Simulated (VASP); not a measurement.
# CaZn5 (P6/mmm) in VASP: single point with PBE+D3(BJ)

Aim: the single point of CaZn5 with PBE+D3(BJ).

Program: VASP 6.6.1. These are calculated values, not measurements. Logs are shortened: lines on timing, memory, paths and dates and some standing lists are left out, and cuts for length are marked.

### 1 The structure

Symmetry: P6/mmm, No. 191, hexagonal system. The conventional cell has a = 5.289 Å, b = 5.289 Å, c = 4.165 Å, α = 90.00°, β = 90.00°, γ = 120.00°. Ca (site symmetry 6/mmm) has 18 Zn at 3.05 to 3.37 Å as nearest neighbours. Zn (site symmetry mmm) is surrounded by 8 Zn at 2.58 to 2.64 Å. Zn (site symmetry -6m2) is surrounded by 6 Zn at 2.58 Å.

The cell comes from a database or a generator and needn't be the stable form of this composition.

### 2 Single point, PBE+D3(BJ)

File INCAR:

```
SYSTEM = CaZn5
PREC     = Accurate       ! precision mode
ENCUT    = 520            ! plane-wave cutoff, eV
EDIFF    = 1E-6           ! SCF threshold, eV
ISMEAR   = 0              ! smearing method
SIGMA    = 0.1            ! smearing width, eV
LREAL    = .FALSE.        ! projectors in reciprocal space
LASPH    = .TRUE.         ! aspherical terms in the spheres
NELM     = 100            ! most SCF steps
ALGO     = Fast           ! electronic algorithm
ISIF     = 2              ! what is computed and relaxed
LWAVE    = .FALSE.        ! write WAVECAR
LCHARG   = .FALSE.        ! write CHGCAR
GGA      = PE             ! functional
IVDW     = 12             ! dispersion correction
NBANDS   = 44             ! bands
```

File KPOINTS:

```
regular mesh
0
G
  9 9 10
  0 0 0
```

File POSCAR:

```
CaZn5
1.0
    5.2894666971      0.0000000000      0.0000000000
   -2.6447333486      4.5808125322      0.0000000000
    0.0000000000      0.0000000000      4.1648419226
Ca Zn
1 5
Direct
    0.0000000000      0.0000000000      0.0000000000
    0.5000000000      0.0000000000      0.5000000000
    0.5000000000      0.5000000000      0.5000000000
    0.0000000000      0.5000000000      0.5000000000
    0.3333333333      0.6666666667      0.0000000000
    0.6666666667      0.3333333333      0.0000000000
```

Potentials or basis: VASP PAW PBE potentials, release 64 (Ca_sv, Zn).

Run with:

```sh
$ cat potpaw_PBE.64/Ca_sv/POTCAR potpaw_PBE.64/Zn/POTCAR > POTCAR
$ mpirun -np 1 vasp_std > vasp.out
```

OUTCAR:

```text
SYSTEM = CaZn5
   PREC = Accurate
   ENCUT = 520
   EDIFF = 1E-6
   ISMEAR = 0
   LREAL = .FALSE.
   LASPH = .TRUE.
   NELM = 100
   ISIF = 2
   GGA = PE
   IVDW = 12
 IVDW          = 12

 ion  position               nearest neighbor table
   1  0.000  0.000  0.000-   5 3.05   6 3.05   6 3.05   5 3.05   6 3.05   5 3.05
   2  0.500  0.000  0.500-   5 2.58   6 2.58   5 2.58   6 2.58   4 2.64   4 2.64   3 2.64   3 2.64

   3  0.500  0.500  0.500-   5 2.58   6 2.58   5 2.58   6 2.58   4 2.64   4 2.64   2 2.64   2 2.64

   4  0.000  0.500  0.500-   5 2.58   6 2.58   5 2.58   6 2.58   3 2.64   3 2.64   2 2.64   2 2.64

   5  0.333  0.667  0.000-   4 2.58   4 2.58   2 2.58   2 2.58   3 2.58   3 2.58   1 3.05   1 3.05
                             1 3.05
   6  0.667  0.333  0.000-   4 2.58   4 2.58   2 2.58   2 2.58   3 2.58   3 2.58   1 3.05   1 3.05
                             1 3.05

  LATTYP: Found a hexagonal cell.
 ALAT       =     5.2894666971
 C/A-ratio  =     0.7873840901

  Lattice vectors:

 A1 = (   5.2894666971,   0.0000000000,   0.0000000000)
 A2 = (  -2.6447333486,   4.5808125322,   0.0000000000)
 A3 = (   0.0000000000,   0.0000000000,   4.1648419226)

Analysis of symmetry for initial positions (statically):
=====================================================================
 Subroutine PRICEL returns:
 Original cell was already a primitive cell.

 Routine SETGRP: Setting up the symmetry group for a
 hexagonal supercell.

 Subroutine GETGRP returns: Found 24 space group operations
 (whereof 24 operations were pure point group operations)
 out of a pool of 24 trial point group operations.

The static configuration has the point symmetry D_6h.

Analysis of symmetry for dynamics (positions and initial velocities):
=====================================================================
 Subroutine PRICEL returns:
 Original cell was already a primitive cell.

 Routine SETGRP: Setting up the symmetry group for a
 hexagonal supercell.

 Subroutine GETGRP returns: Found 24 space group operations
 (whereof 24 operations were pure point group operations)
 out of a pool of 24 trial point group operations.

The dynamic configuration has the point symmetry D_6h.

 Subroutine INISYM returns: Found 24 space group operations
 (whereof 24 operations are pure point group operations),
 and found     1 'primitive' translations

----------------------------------------------------------------------------------------
[... 106 lines left out ...]
   NFREE  =      0    steps in history (QN), initial steepest desc. (CG)
   ISIF   =      2    stress and relaxation
   ISYM   =      2    0-nonsym 1-usesym 2-fastsym
   POTIM  = 0.5000    time-step for ionic-motion
   TEBEG  =    0.0;   TEEND  =   0.0 temperature during run
   PSTRESS=    0.0 pullay stress
   NELECT =      70.0000    total number of electrons
   NUPDOWN=      -1.0000    fix difference up-down
   EMIN   =  10.00;   EMAX   =-10.00  energy-range for DOS
   EFERMI =   0.00;   METHOD = LEGACY
   ISMEAR =     0;   SIGMA  =   0.10  broadening in eV -4-tet -1-fermi 0-gaus
   EFERMI_NEDOS =   21; number of points for ismear=-14 and -15
   IALGO  =     68    algorithm
   IMIX   =      4    mixing-type and parameters
     AMIX     =   0.40;   BMIX     =  1.00
     AMIX_MAG =   1.60;   BMIX_MAG =  1.00
  volume/ion in A,a.u.               =      16.82       113.50
  Fermi-wavevector in a.u.,A,eV,Ry     =   1.449183  2.738559 28.574018  2.100131
  Thomas-Fermi vector in A             =   2.566939
   LORBIT       =      0    0 simple, 1 ext, 2 COOP (PROOUT), +10 PAW based schemes
   GGA     = PE    functional components
   LHFCALC =     F    Hartree Fock is set to
   AEXX    =    0.0000 exact exchange contribution
   IVDW    =    12    specifies the selected vdW correction
   LEPSILON=     F    determine dielectric tensor
   LRPA    =     F    only Hartree local field effects (RPA)
 non-spin polarized calculation
 RMM-DIIS sequential band-by-band and
 Gauss-broadening in eV      SIGMA  =   0.10
  energy-cutoff  :      520.00
  volume of cell :      100.91
 maximum number of plane-waves:      2740
 NGX is ok and might be reduce to    40
   NGX = 19   NGY = 19   NGZ = 15

 number of electron      69.9999962 magnetization

 Free energy of the ion-electron system (eV)
  ---------------------------------------------------
  ext. energy  EPLUGINS =         0.00000000
  ---------------------------------------------------
  free energy    TOTEN  =        -8.77853617 eV

  energy without entropy =       -8.76839211  energy(sigma->0) =       -8.77346414

 E-fermi :   3.1644     XC(G=0): -11.0057

 val. band max:        3.1453044420   @ k =   0.2222   0.0000   0.2000
 cond. band min:       3.1901650698   @ k =   0.2222   0.1111   0.0000
 fundamental gap:      0.0448606278
 Fermi energy:         3.1644369731

 k-point     1 :       0.0000    0.0000    0.0000
  band No.  band energies     occupation
      1     -37.6374      2.00000
      2     -18.7109      2.00000
      3     -18.7109      2.00000
      4     -18.6433      2.00000
      5      -6.6698      2.00000
      6      -5.1334      2.00000
[... 1117 lines left out ...]
     43       7.9804      0.00000
     44       8.3094      0.00000

 [... further k-points ...]

------------------------ aborting loop because EDIFF is reached ----------------------------------------

 Edisp (eV)   -2.36450

 E8    (eV) :    -1.0339

  FORCE on cell =-STRESS in cart. coord.  units (eV):
  Direction    XX          YY          ZZ          XY          YZ          ZX
  --------------------------------------------------------------------------------------
  -------------------------------------------------------------------------------------
  Total       0.21821     0.21821     0.26361    -0.00000     0.00000    -0.00000
  in kB       3.46444     3.46444     4.18526    -0.00000     0.00000    -0.00000
  external pressure =        3.70 kB  Pullay stress =        0.00 kB

 VOLUME and BASIS-vectors are now :
 -----------------------------------------------------------------------------
  energy-cutoff  :      520.00
  volume of cell :      100.91
      direct lattice vectors                 reciprocal lattice vectors
     5.289466697  0.000000000  0.000000000     0.189054976  0.109150941  0.000000000
    -2.644733349  4.580812532  0.000000000     0.000000000  0.218301883  0.000000000
     0.000000000  0.000000000  4.164841923     0.000000000  0.000000000  0.240105151

 POSITION                                       TOTAL-FORCE (eV/Angst)
 -----------------------------------------------------------------------------------
      0.00000      0.00000      0.00000        -0.000000      0.000000      0.000000
      2.64473      0.00000      2.08242        -0.000000      0.000000      0.000000
      1.32237      2.29041      2.08242        -0.000000      0.000000      0.000000
     -1.32237      2.29041      2.08242        -0.000000      0.000000      0.000000
     -0.00000      3.05388      0.00000        -0.000000      0.000000     -0.000000
      2.64473      1.52694      0.00000         0.000000     -0.000000      0.000000
 -----------------------------------------------------------------------------------
    total drift:                               -0.000000     -0.000000     -0.000000

  FREE ENERGIE OF THE ION-ELECTRON SYSTEM (eV)
  ---------------------------------------------------
  free  energy   TOTEN  =       -11.1430395542 eV

  energy  without entropy=      -11.1328954935  energy(sigma->0) =      -11.13796752
```

OSZICAR:

```text
N       E                     dE             d eps       ncg     rms          rms(c)
DAV:   1     0.547521680256E+03    0.54752E+03   -0.33774E+04  6336   0.234E+03
DAV:   2     0.361849407496E+02   -0.51134E+03   -0.49805E+03  6336   0.480E+02
DAV:   3    -0.844502744897E+01   -0.44630E+02   -0.43998E+02  6768   0.149E+02
DAV:   4    -0.992514221574E+01   -0.14801E+01   -0.14709E+01  9244   0.235E+01
[... 13 lines left out ...]
RMM:  18    -0.877853775043E+01   -0.44089E-05   -0.35998E-05  7281   0.121E-02    0.272E-02
RMM:  19    -0.877854037252E+01   -0.26221E-05   -0.24805E-05  6514   0.898E-03    0.280E-02
RMM:  20    -0.877853571030E+01    0.46622E-05   -0.20123E-05  7263   0.130E-02    0.114E-02
RMM:  21    -0.877853577364E+01   -0.63343E-07   -0.11394E-05  5608   0.747E-03    0.769E-03
RMM:  22    -0.877853616772E+01   -0.39408E-06   -0.85153E-06  5287   0.603E-03
   1 F= -.11143040E+02 E0= -.11137968E+02  d E =-.101441E-01
```

Run time: 8.8 min. Hardware: 1 thread of Intel Xeon Platinum 8488C (Sapphire Rapids), shared host; peak memory 0.4 GiB.

Results:

| Property | Result |
| --- | --- |
| Free energy | -11.1430 eV |
| Pressure | 0.4 GPa |
| Band gap on the k mesh | none (metal or under the smearing width) |
| Dispersion energy per atom | -0.394 eV |

Caveat: pairwise dispersion overbinds metals, which lowers pressure and volume.
